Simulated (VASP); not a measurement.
# IrOs (P-6m2) in VASP: single point with r2SCAN

Aim: the single point of IrOs with r2SCAN.

Everything below comes from runs of VASP 6.6.1. Logs are shortened: lines on timing, memory, paths and dates and some standing lists are left out, and cuts for length are marked.

**1. The cell of the first run**

The structure is hexagonal, space group P-6m2 (No. 187). The conventional cell has a = 2.744 Å, b = 2.744 Å, c = 4.361 Å, α = 90.00°, β = 90.00°, γ = 120.00°. Within 3.6 Å of Os (site symmetry -6m2) lie 6 Ir at 2.70 Å and 6 Os at 2.74 Å. Within 3.6 Å of Ir (site symmetry -6m2) lie 6 Os at 2.70 Å and 6 Ir at 2.74 Å.

**2. Single point, r2SCAN**

File POSCAR:

```
IrOs
1.0
    2.7436214815      0.0000000000      0.0000000000
   -1.3718107407      2.3760459013      0.0000000000
    0.0000000000      0.0000000000      4.3608830100
Os Ir
1 1
Direct
    0.3333333300      0.6666666700      0.0000000000
    0.6666666700      0.3333333300      0.5000000000
```

File INCAR.step1:

```
PREC     = Accurate       # precision mode
ENCUT    = 620            # plane-wave cutoff, eV
ISMEAR   = 0              # smearing method
SIGMA    = 0.1            # smearing width, eV
LREAL    = False          # projectors in reciprocal space
LASPH    = True           # aspherical terms in the spheres
NELM     = 120            # most SCF steps
NBANDS   = 24             # bands
GGA      = PE             # functional
ALGO     = Normal         # electronic algorithm
EDIFF    = 1E-5           # SCF threshold, eV
LWAVE    = True           # write WAVECAR
LCHARG   = False          # write CHGCAR
GGA_COMPAT= False
```

File INCAR.step2:

```
PREC     = Accurate       # precision mode
ENCUT    = 620            # plane-wave cutoff, eV
EDIFF    = 1E-6           # SCF threshold, eV
ISMEAR   = 0              # smearing method
SIGMA    = 0.1            # smearing width, eV
LREAL    = False          # projectors in reciprocal space
LASPH    = True           # aspherical terms in the spheres
NELM     = 120            # most SCF steps
ALGO     = Normal         # electronic algorithm
ISIF     = 2              # what is computed and relaxed
LWAVE    = False          # write WAVECAR
LCHARG   = False          # write CHGCAR
METAGGA  = R2SCAN         # meta-GGA
LMIXTAU  = True         
NBANDS   = 24             # bands
ISTART   = 1            
GGA_COMPAT= False
```

File KPOINTS:

```
Automatic mesh
0
Gamma
  6 6 4
```

Potentials or basis: VASP PAW PBE potentials, release 64 (Os_sv_GW, Ir_sv_GW).

On the command line:

```
> cat potpaw_PBE.64/Os_sv_GW/POTCAR potpaw_PBE.64/Ir_sv_GW/POTCAR > POTCAR
> cp INCAR.step1 INCAR
> mpirun -np 1 vasp_std > vasp.out
> cp INCAR.step2 INCAR
> mpirun -np 1 vasp_std > vasp.out
```

OUTCAR:

```text
PREC = Accurate
   ENCUT = 620
   EDIFF = 1E-6
   ISMEAR = 0
   LREAL = False
   LASPH = True
   NELM = 120
   ISIF = 2
   METAGGA = R2SCAN
   ISTART = 1

 ion  position               nearest neighbor table
   1  0.333  0.667  0.000-   2 2.70   2 2.70   2 2.70   2 2.70   2 2.70   2 2.70
   2  0.667  0.333  0.500-   1 2.70   1 2.70   1 2.70   1 2.70   1 2.70   1 2.70

  LATTYP: Found a hexagonal cell.
 ALAT       =     2.7436214815
 C/A-ratio  =     1.5894623363

  Lattice vectors:

 A1 = (   2.7436214815,   0.0000000000,   0.0000000000)
 A2 = (  -1.3718107407,   2.3760459013,   0.0000000000)
 A3 = (   0.0000000000,   0.0000000000,   4.3608830100)

Analysis of symmetry for initial positions (statically):
=====================================================================
 Subroutine PRICEL returns:
 Original cell was already a primitive cell.

 Routine SETGRP: Setting up the symmetry group for a
 hexagonal supercell.

 Subroutine GETGRP returns: Found 12 space group operations
 (whereof 12 operations were pure point group operations)
 out of a pool of 24 trial point group operations.

The static configuration has the point symmetry D_3h.

Analysis of symmetry for dynamics (positions and initial velocities):
=====================================================================
 Subroutine PRICEL returns:
 Original cell was already a primitive cell.

 Routine SETGRP: Setting up the symmetry group for a
 hexagonal supercell.

 Subroutine GETGRP returns: Found 12 space group operations
 (whereof 12 operations were pure point group operations)
 out of a pool of 24 trial point group operations.

The dynamic configuration has the point symmetry D_3h.

 Subroutine INISYM returns: Found 12 space group operations
 (whereof 12 operations are pure point group operations),
 and found     1 'primitive' translations

----------------------------------------------------------------------------------------

                                     Primitive cell

  volume of cell :      28.4285

  direct lattice vectors                    reciprocal lattice vectors
     2.743621481  0.000000000  0.000000000     0.364481765  0.210433645  0.000000000
    -1.371810741  2.376045901  0.000000000     0.000000000  0.420867290  0.000000000
     0.000000000  0.000000000  4.360883010     0.000000000  0.000000000  0.229311357

  length of vectors
     2.743621481  2.743621481  4.360883010     0.420867290  0.420867290  0.229311357

  position of ions in fractional coordinates (direct lattice)
     0.333333330  0.666666670  0.000000000
     0.666666670  0.333333330  0.500000000

  ion indices of the primitive-cell ions
   primitive index   ion index
                 1           1
                 2           2

----------------------------------------------------------------------------------------

 KPOINTS: Automatic mesh

Automatic generation of k-mesh.
 Grid dimensions read from file:
 generate k-points for:    6    6    4

 Generating k-lattice:

  Cartesian coordinates                     Fractional coordinates (reciprocal lattice)
     0.060746961  0.035072274  0.000000000     0.166666667 -0.000000000  0.000000000
     0.000000000  0.070144548  0.000000000     0.000000000  0.166666667  0.000000000
     0.000000000  0.000000000  0.057327839     0.000000000  0.000000000  0.250000000

  Length of vectors
     0.070144548  0.070144548  0.057327839

  Shift w.r.t. Gamma in fractional coordinates (k-lattice)
     0.000000000  0.000000000  0.000000000

 Subroutine IBZKPT returns following result:
 ===========================================

 Found     21 irreducible k-points:

 Following reciprocal coordinates:
            Coordinates               Weight
  0.000000  0.000000  0.000000      1.000000
  0.166667 -0.000000  0.000000      6.000000
  0.333333 -0.000000  0.000000      6.000000
  0.500000 -0.000000  0.000000      3.000000
  0.166667  0.166667  0.000000      6.000000
  0.333333  0.166667  0.000000     12.000000
[... 13 lines left out ...]
  0.333333  0.166667  0.500000     12.000000
  0.333333  0.333333  0.500000      2.000000
   k-points           NKPTS =     21   k-points in BZ     NKDIM =     21   number of bands    NBANDS=     24
   number of dos      NEDOS =    301   number of ions     NIONS =      2
   total plane-waves  NPLWV =  20736
   dimension x,y,z NGX =    24 NGY =   24 NGZ =   36
   dimension x,y,z NGXF=    48 NGYF=   48 NGZF=   72
   ions per type =               1   1
   NGX,Y,Z   is equivalent  to a cutoff of  14.54, 14.54, 13.72 a.u.
   NGXF,Y,Z  is equivalent  to a cutoff of  29.08, 29.08, 27.45 a.u.
 SYSTEM =  unknown system
   PREC   = accura    normal or accurate (medium, high low for compatibility)
   ISTART =      1    job   : 0-new  1-cont  2-samecut
   ICHARG =      0    charge: 1-file 2-atom 10-const
   ISPIN  =      1    spin polarized calculation?
   LNONCOLLINEAR =      F non collinear calculations
   LSORBIT =      F    spin-orbit coupling
   LASPH  =      T    aspherical Exc in radial PAW
   ENCUT  =  620.0 eV  45.57 Ry    6.75 a.u.   5.57  5.57  8.85*2*pi/ulx,y,z
   NELM   =    120;   NELMIN=  2; NELMDL=  0     # of ELM steps
   EDIFF  = 0.1E-05   stopping-criterion for ELM
   LREAL  =      F    real-space projection
   EDIFFG = 0.1E-04   stopping-criterion for IOM
   NSW    =      0    number of steps for IOM
   IBRION =     -1    ionic relax: 0-MD 1-quasi-New 2-CG
   NFREE  =      0    steps in history (QN), initial steepest desc. (CG)
   ISIF   =      2    stress and relaxation
   ISYM   =      2    0-nonsym 1-usesym 2-fastsym
   POTIM  = 0.5000    time-step for ionic-motion
   TEBEG  =    0.0;   TEEND  =   0.0 temperature during run
   PSTRESS=    0.0 pullay stress
   NELECT =      33.0000    total number of electrons
   NUPDOWN=      -1.0000    fix difference up-down
   EMIN   =  10.00;   EMAX   =-10.00  energy-range for DOS
   EFERMI =   0.00;   METHOD = LEGACY
   ISMEAR =     0;   SIGMA  =   0.10  broadening in eV -4-tet -1-fermi 0-gaus
   EFERMI_NEDOS =   21; number of points for ismear=-14 and -15
   IALGO  =     38    algorithm
   IMIX   =      4    mixing-type and parameters
     AMIX     =   0.40;   BMIX     =  1.00
     AMIX_MAG =   1.60;   BMIX_MAG =  1.00
  volume/ion in A,a.u.               =      14.21        95.92
  Fermi-wavevector in a.u.,A,eV,Ry     =   1.720528  3.251326 40.276176  2.960215
  Thomas-Fermi vector in A             =   2.796950
   LORBIT       =      0    0 simple, 1 ext, 2 COOP (PROOUT), +10 PAW based schemes
   METAGGA = R2SCAN    functional components
   LHFCALC =     F    Hartree Fock is set to
   AEXX    =    0.0000 exact exchange contribution
   IVDW    =     0    specifies the selected vdW correction
   LEPSILON=     F    determine dielectric tensor
   LRPA    =     F    only Hartree local field effects (RPA)
 non-spin polarized calculation
 Gauss-broadening in eV      SIGMA  =   0.10
  energy-cutoff  :      620.00
  volume of cell :       28.43
 maximum number of plane-waves:      1026
 NGX is ok and might be reduce to    24
   NGX = 11   NGY = 11   NGZ = 17

 number of electron      33.0000000 magnetization

 Free energy of the ion-electron system (eV)
  ---------------------------------------------------
  ext. energy  EPLUGINS =         0.00000000
  ---------------------------------------------------
  free energy    TOTEN  =      -106.82242548 eV

  energy without entropy =     -106.81041299  energy(sigma->0) =     -106.81641923

 E-fermi :  13.1697     XC(G=0): -15.8989

 val. band max:       13.1254084402   @ k =   0.3333   0.1667   0.0000
 cond. band min:      13.2509393222   @ k =   0.1667   0.1667   0.2500
 fundamental gap:      0.1255308820
 Fermi energy:        13.1696654975

 k-point     1 :       0.0000    0.0000    0.0000
  band No.  band energies     occupation
      1     -81.9932      2.00000
      2     -75.8885      2.00000
      3     -38.3567      2.00000
      4     -37.8964      2.00000
      5     -37.8964      2.00000
      6     -34.6035      2.00000
[... 16 lines left out ...]
     23      29.5482      0.00000
     24      30.6728      0.00000

 k-point     2 :       0.1667   -0.0000    0.0000
  band No.  band energies     occupation
      1     -81.9829      2.00000
      2     -75.8735      2.00000
      3     -38.3237      2.00000
      4     -38.0446      2.00000
      5     -37.9328      2.00000
      6     -34.5948      2.00000
[... 16 lines left out ...]
     23      30.4204      0.00000
     24      31.3839      0.00000

 k-point     3 :       0.3333   -0.0000    0.0000
  band No.  band energies     occupation
      1     -81.9611      2.00000
      2     -75.8426      2.00000
      3     -38.3339      2.00000
      4     -38.2567      2.00000
      5     -38.0044      2.00000
      6     -34.8090      2.00000
[... 16 lines left out ...]
     23      27.3583      0.00000
     24      27.9485      0.00000

 k-point     4 :       0.5000   -0.0000    0.0000
  band No.  band energies     occupation
      1     -81.9503      2.00000
      2     -75.8273      2.00000
      3     -38.4755      2.00000
      4     -38.2229      2.00000
      5     -38.0400      2.00000
      6     -34.9935      2.00000
[... 16 lines left out ...]
     23      24.7664      0.00000
     24      25.3758      0.00000

 k-point     5 :       0.1667    0.1667    0.0000
  band No.  band energies     occupation
      1     -81.9666      2.00000
      2     -75.8504      2.00000
      3     -38.2736      2.00000
      4     -38.2349      2.00000
      5     -38.0150      2.00000
      6     -34.6786      2.00000
[... 370 lines left out ...]
 k-point    19 :       0.1667    0.1667    0.5000
  band No.  band energies     occupation
      1     -81.9663      2.00000
      2     -75.8506      2.00000
      3     -38.2593      2.00000
      4     -38.2447      2.00000
      5     -38.0134      2.00000
      6     -34.6645      2.00000
[... 16 lines left out ...]
     23      29.6456      0.00000
     24      29.9764      0.00000

 k-point    20 :       0.3333    0.1667    0.5000
  band No.  band energies     occupation
      1     -81.9502      2.00000
      2     -75.8273      2.00000
      3     -38.4164      2.00000
      4     -38.2368      2.00000
      5     -38.1155      2.00000
      6     -34.8765      2.00000
[... 16 lines left out ...]
     23      27.4348      0.00000
     24      27.7410      0.00000

 k-point    21 :       0.3333    0.3333    0.5000
  band No.  band energies     occupation
      1     -81.9450      2.00000
      2     -75.8196      2.00000
      3     -38.3250      2.00000
      4     -38.3005      2.00000
      5     -38.2285      2.00000
      6     -34.7673      2.00000
[... 16 lines left out ...]
     23      23.6493      0.00000
     24      24.1691      0.00000

------------------------ aborting loop because EDIFF is reached ----------------------------------------

  FORCE on cell =-STRESS in cart. coord.  units (eV):
  Direction    XX          YY          ZZ          XY          YZ          ZX
  --------------------------------------------------------------------------------------
  -------------------------------------------------------------------------------------
  Total       -0.8385102     -0.8385102      0.1567804     -0.0000000      0.0000000      0.0000000
  in kB      -47.2569265    -47.2569265      8.8358629     -0.0000000      0.0000000      0.0000000
  external PRESSURE =     -28.5593300 kB  Pullay stress =       0.0000000 kB

 VOLUME and BASIS-vectors are now :
 -----------------------------------------------------------------------------
  energy-cutoff  :      620.00
  volume of cell :       28.43
      direct lattice vectors                 reciprocal lattice vectors
     2.743621481  0.000000000  0.000000000     0.364481765  0.210433645  0.000000000
    -1.371810741  2.376045901  0.000000000     0.000000000  0.420867290  0.000000000
     0.000000000  0.000000000  4.360883010     0.000000000  0.000000000  0.229311357

 POSITION                                       TOTAL-FORCE (eV/Angst)
 -----------------------------------------------------------------------------------
     -0.00000      1.58403      0.00000        -0.000000      0.000000      0.000000
      1.37181      0.79202      2.18044         0.000000      0.000000      0.000000
 -----------------------------------------------------------------------------------
    total drift:                               -0.000005      0.000003      0.000000

  FREE ENERGIE OF THE ION-ELECTRON SYSTEM (eV)
  ---------------------------------------------------
  free  energy   TOTEN  =      -106.8224254794 eV

  energy  without entropy=     -106.8104129883  energy(sigma->0) =     -106.81641923
```

Run time: 65 s. Hardware: 1 thread of Intel Xeon Platinum 8375C at 2.90GHz (Ice Lake), shared host; peak memory 0.18 GiB.

What came out:

- Free energy: -106.8224 eV
- Pressure: -2.9 GPa
- Band gap on the k mesh: zero (an odd number of electrons rules out a gap without spin polarisation)

Caveat: the k points lie up to 0.44 Å⁻¹ apart, too coarse for converged energies and pressures of a metal; the PAW data sets were made with another functional, which shifts forces and pressure a little; spin-orbit coupling is left out, which moves the levels of the heavy elements.

The gap in the log of VASP goes by the Fermi energy; the results here count the filled bands.